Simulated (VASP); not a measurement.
# Cs2RbNF6 (Fm-3m) in VASP: a series of runs

The runs below take Cs2RbNF6 through single point, with r2SCAN.

Everything below comes from runs of VASP 6.6.1. Logs are shortened: lines on timing, memory, paths and dates and some standing lists are left out, and cuts for length are marked.

## (1) The cell of the first run

Symmetry: Fm-3m, No. 225, cubic system. Conventional cell: a = 8.964 Å, b = 8.964 Å, c = 8.964 Å, α = 90.00°, β = 90.00°, γ = 90.00°. Cs (site symmetry -43m) has 12 F at 3.20 Å and 4 N at 3.88 Å and 4 Rb at 3.88 Å within 4.2 Å. Rb (site symmetry m-3m) has 6 F at 2.66 Å within 3.5 Å. Within 2.4 Å of N (site symmetry m-3m) lie 6 F at 1.82 Å. F (site symmetry 4mm) has 1 N at 1.82 Å within 2.4 Å.

## (2) Single point, r2SCAN

POSCAR reads:

```
Cs2RbNF6
1.0
    0.0000000000      4.4820776230      4.4820776230
    4.4820776230      0.0000000000      4.4820776230
    4.4820776230      4.4820776230      0.0000000000
Cs Rb N F
2 1 1 6
Direct
    0.2499999937      0.2499999937      0.2499999937
    0.7500000063      0.7500000063      0.7500000063
    0.5000000000      0.5000000000      0.5000000000
    0.0000000000      0.0000000000      0.0000000000
    0.2030822065      0.7969178050      0.7969178050
    0.2030821950      0.7969177935      0.2030821950
    0.7969178050      0.2030822065      0.7969178050
    0.7969178050      0.7969178050      0.2030822065
    0.2030821950      0.2030821950      0.7969177935
    0.7969177935      0.2030821950      0.2030821950
```

INCAR.step1 reads:

```
SYSTEM = Cs2RbNF6
PREC = Accurate
ENCUT = 520
ISMEAR = 0
SIGMA = 0.01
LREAL = .False.
LASPH = .True.
NELM = 100
NBANDS = 48
GGA = PE
ALGO = Normal
EDIFF = 1E-4
LWAVE = .True.
LCHARG = .False.
```

INCAR.step2 reads:

```
SYSTEM = Cs2RbNF6
PREC = Accurate
ENCUT = 520
EDIFF = 1E-6
ISMEAR = 0
SIGMA = 0.01
LREAL = .False.
LASPH = .True.
NELM = 100
ALGO = Normal
ISIF = 2
LWAVE = .False.
LCHARG = .False.
METAGGA = R2SCAN
LMIXTAU = .True.
NBANDS = 48
ISTART = 1
```

KPOINTS reads:

```
regular mesh
0
Gamma
  3 3 3
  0 0 0
```

Potentials or basis: VASP PAW PBE potentials, release 64 (Cs_sv, Rb_sv, N, F).

Run with:

```sh
> cat potpaw_PBE.64/Cs_sv/POTCAR potpaw_PBE.64/Rb_sv/POTCAR potpaw_PBE.64/N/POTCAR potpaw_PBE.64/F/POTCAR > POTCAR
> cp INCAR.step1 INCAR
> mpirun -np 1 vasp_std > vasp.out
> cp INCAR.step2 INCAR
> mpirun -np 1 vasp_std > vasp.out
```

OUTCAR:

```text
SYSTEM = Cs2RbNF6
   PREC = Accurate
   ENCUT = 520
   EDIFF = 1E-6
   ISMEAR = 0
   LREAL = .False.
   LASPH = .True.
   NELM = 100
   ISIF = 2
   METAGGA = R2SCAN
   ISTART = 1

 ion  position               nearest neighbor table
   1  0.250  0.250  0.250-   3 3.88   3 3.88   3 3.88   3 3.88
   2  0.750  0.750  0.750-   3 3.88   3 3.88   3 3.88   3 3.88
   3  0.500  0.500  0.500-   5 2.66   6 2.66   7 2.66   8 2.66   9 2.66  10 2.66   1 3.88   1 3.88
                             2 3.88   2 3.88   1 3.88   2 3.88   2 3.88   1 3.88
   4  0.000  0.000  0.000-   5 1.82   6 1.82   7 1.82   8 1.82   9 1.82  10 1.82
   5  0.203  0.797  0.797-   4 1.82   3 2.66
   6  0.203  0.797  0.203-   4 1.82   3 2.66
   7  0.797  0.203  0.797-   4 1.82   3 2.66
   8  0.797  0.797  0.203-   4 1.82   3 2.66
   9  0.203  0.203  0.797-   4 1.82   3 2.66
  10  0.797  0.203  0.203-   4 1.82   3 2.66

  LATTYP: Found a face centered cubic cell.
 ALAT       =     8.9641552460

  Lattice vectors:

 A1 = (   0.0000000000,   4.4820776230,   4.4820776230)
 A2 = (   4.4820776230,   0.0000000000,   4.4820776230)
 A3 = (   4.4820776230,   4.4820776230,   0.0000000000)

Analysis of symmetry for initial positions (statically):
=====================================================================
 Subroutine PRICEL returns:
 Original cell was already a primitive cell.

 Routine SETGRP: Setting up the symmetry group for a
 face centered cubic supercell.

 Subroutine GETGRP returns: Found 48 space group operations
 (whereof 48 operations were pure point group operations)
 out of a pool of 48 trial point group operations.

The static configuration has the point symmetry O_h .

Analysis of symmetry for dynamics (positions and initial velocities):
=====================================================================
 Subroutine PRICEL returns:
 Original cell was already a primitive cell.

 Routine SETGRP: Setting up the symmetry group for a
 face centered cubic supercell.

 Subroutine GETGRP returns: Found 48 space group operations
 (whereof 48 operations were pure point group operations)
 out of a pool of 48 trial point group operations.

The dynamic configuration has the point symmetry O_h .

 Subroutine INISYM returns: Found 48 space group operations
 (whereof 48 operations are pure point group operations),
 and found     1 'primitive' translations

[... 97 lines left out ...]
   POTIM  = 0.5000    time-step for ionic-motion
   TEBEG  =    0.0;   TEEND  =   0.0 temperature during run
   PSTRESS=    0.0 pullay stress
   NELECT =      74.0000    total number of electrons
   NUPDOWN=      -1.0000    fix difference up-down
   EMIN   =  10.00;   EMAX   =-10.00  energy-range for DOS
   EFERMI =   0.00;   METHOD = LEGACY
   ISMEAR =     0;   SIGMA  =   0.01  broadening in eV -4-tet -1-fermi 0-gaus
   EFERMI_NEDOS =   21; number of points for ismear=-14 and -15
   IALGO  =     38    algorithm
   IMIX   =      4    mixing-type and parameters
     AMIX     =   0.40;   BMIX     =  1.00
     AMIX_MAG =   1.60;   BMIX_MAG =  1.00
  volume/ion in A,a.u.               =      18.01       121.52
  Fermi-wavevector in a.u.,A,eV,Ry     =   1.217109  2.300002 20.155039  1.481354
  Thomas-Fermi vector in A             =   2.352440
   LORBIT       =      0    0 simple, 1 ext, 2 COOP (PROOUT), +10 PAW based schemes
   METAGGA = R2SCAN    functional components
   LHFCALC =     F    Hartree Fock is set to
   AEXX    =    0.0000 exact exchange contribution
   IVDW    =     0    specifies the selected vdW correction
   LEPSILON=     F    determine dielectric tensor
   LRPA    =     F    only Hartree local field effects (RPA)
 non-spin polarized calculation
 Gauss-broadening in eV      SIGMA  =   0.01
  energy-cutoff  :      520.00
  volume of cell :      180.08
 maximum number of plane-waves:      4909
   NGX = 23   NGY = 23   NGZ = 23

 number of electron      73.9999950 magnetization

 Free energy of the ion-electron system (eV)
  ---------------------------------------------------
  ext. energy  EPLUGINS =         0.00000000
  ---------------------------------------------------
  free energy    TOTEN  =      -108.70563812 eV

  energy without entropy =     -108.70563812  energy(sigma->0) =     -108.70563812

 E-fermi :  -1.3562     XC(G=0):  -9.5854

 val. band max:       -1.4409290100   @ k =   0.3333   0.0000   0.0000
 cond. band min:       2.0690728609   @ k =   0.3333   0.0000   0.0000
 fundamental gap:      3.5100018708
 Fermi energy:        -1.3562162628

 k-point     1 :       0.0000    0.0000    0.0000
  band No.  band energies     occupation
      1     -25.9603      2.00000
      2     -24.0499      2.00000
      3     -23.1122      2.00000
      4     -23.1122      2.00000
      5     -23.1122      2.00000
      6     -22.7795      2.00000
[... 193 lines left out ...]
     47       8.2653      0.00000
     48       8.7147      0.00000

------------------------ aborting loop because EDIFF is reached ----------------------------------------

  FORCE on cell =-STRESS in cart. coord.  units (eV):
  Direction    XX          YY          ZZ          XY          YZ          ZX
  --------------------------------------------------------------------------------------
  -------------------------------------------------------------------------------------
  Total       -0.0294160     -0.0294160     -0.0294160     -0.0000000      0.0000000      0.0000000
  in kB       -0.2617134     -0.2617134     -0.2617134     -0.0000000      0.0000000      0.0000000
  external PRESSURE =      -0.2617134 kB  Pullay stress =       0.0000000 kB

 VOLUME and BASIS-vectors are now :
 -----------------------------------------------------------------------------
  energy-cutoff  :      520.00
  volume of cell :      180.08
      direct lattice vectors                 reciprocal lattice vectors
     0.000000000  4.482077623  4.482077623    -0.111555408  0.111555408  0.111555408
     4.482077623  0.000000000  4.482077623     0.111555408 -0.111555408  0.111555408
     4.482077623  4.482077623  0.000000000     0.111555408  0.111555408 -0.111555408

 POSITION                                       TOTAL-FORCE (eV/Angst)
 -----------------------------------------------------------------------------------
      2.24104      2.24104      2.24104         0.000000     -0.000000      0.000000
      6.72312      6.72312      6.72312        -0.000000     -0.000000      0.000000
      4.48208      4.48208      4.48208         0.000000     -0.000000      0.000000
      0.00000      0.00000      0.00000         0.000000     -0.000000     -0.000000
      7.14369      4.48208      4.48208        -0.015579     -0.000000      0.000000
      4.48208      1.82046      4.48208         0.000000      0.015579      0.000000
      4.48208      7.14369      4.48208         0.000000     -0.015579      0.000000
      4.48208      4.48208      7.14369         0.000000     -0.000000     -0.015579
      4.48208      4.48208      1.82046         0.000000     -0.000000      0.015579
      1.82046      4.48208      4.48208         0.015579     -0.000000      0.000000
 -----------------------------------------------------------------------------------
    total drift:                                0.000000      0.000000     -0.000000

  FREE ENERGIE OF THE ION-ELECTRON SYSTEM (eV)
  ---------------------------------------------------
  free  energy   TOTEN  =      -108.7056381247 eV

  energy  without entropy=     -108.7056381247  energy(sigma->0) =     -108.70563812
```

OSZICAR.step1:

```text
N       E                     dE             d eps       ncg     rms          rms(c)
DAV:   1     0.520246273321E+03    0.52025E+03   -0.38656E+04   384   0.143E+03
DAV:   2    -0.516656944507E+01   -0.52541E+03   -0.51327E+03   472   0.313E+02
DAV:   3    -0.426810808974E+02   -0.37515E+02   -0.37316E+02   480   0.874E+01
DAV:   4    -0.436816381238E+02   -0.10006E+01   -0.99972E+00   560   0.116E+01
DAV:   5    -0.436899873159E+02   -0.83492E-02   -0.83490E-02   496   0.113E+00    0.159E+01
DAV:   6    -0.388206561381E+02    0.48693E+01   -0.21727E+01   416   0.315E+01    0.112E+01
DAV:   7    -0.374580143022E+02    0.13626E+01   -0.37719E+00   416   0.122E+01    0.378E+00
DAV:   8    -0.374140604406E+02    0.43954E-01   -0.43056E-01   440   0.327E+00    0.198E+00
DAV:   9    -0.374056624236E+02    0.83980E-02   -0.10573E-01   424   0.182E+00    0.359E-01
DAV:  10    -0.374075912805E+02   -0.19289E-02   -0.10637E-02   584   0.475E-01    0.178E-01
DAV:  11    -0.374086695830E+02   -0.10783E-02   -0.18447E-03   456   0.250E-01    0.830E-02
DAV:  12    -0.374086198793E+02    0.49704E-04   -0.24653E-04   408   0.101E-01
   1 F= -.37408620E+02 E0= -.37408620E+02  d E =-.224840E-54
```

It took 1.9 min on 1 thread of Intel Xeon 6975P-C (Granite Rapids), shared host; peak memory 0.38 GiB.

What came out:

```yaml
Free_energy: -108.7056 eV
Pressure: 0.0 GPa
Largest_force: 0.016 eV/Å
Band_gap_on_the_k_mesh: 3.51 eV
```

Forces on the atoms (eV/Å):
```
Cs   0.000  0.000  0.000
Cs   0.000  0.000  0.000
Rb   0.000  0.000  0.000
N    0.000  0.000  0.000
F   -0.016  0.000  0.000
F    0.000  0.016  0.000
F    0.000 -0.016  0.000
F    0.000  0.000 -0.016
F    0.000  0.000  0.016
F    0.016  0.000  0.000
```

Levels at points of the mesh, in eV from the valence-band top:
| k point | band 33 | band 34 | band 35 | band 36 | band 37 | band 38 | band 39 | band 40 | band 41 | band 42 |
| --- | --- | --- | --- | --- | --- | --- | --- | --- | --- | --- |
| (0.00, 0.00, 0.00) | -1.21 | -0.88 | -0.88 | -0.88 | -0.31 | 3.70 | 3.70 | 3.70 | 7.44 | 7.77 |

Caveat: the PAW data sets were made with another functional, which shifts forces and pressure a little; spin-orbit coupling is left out, which moves the levels of the heavy elements; an odd mesh through Γ misses points on the zone boundary, where band edges can lie.

(Continued in part 2 of 2.)
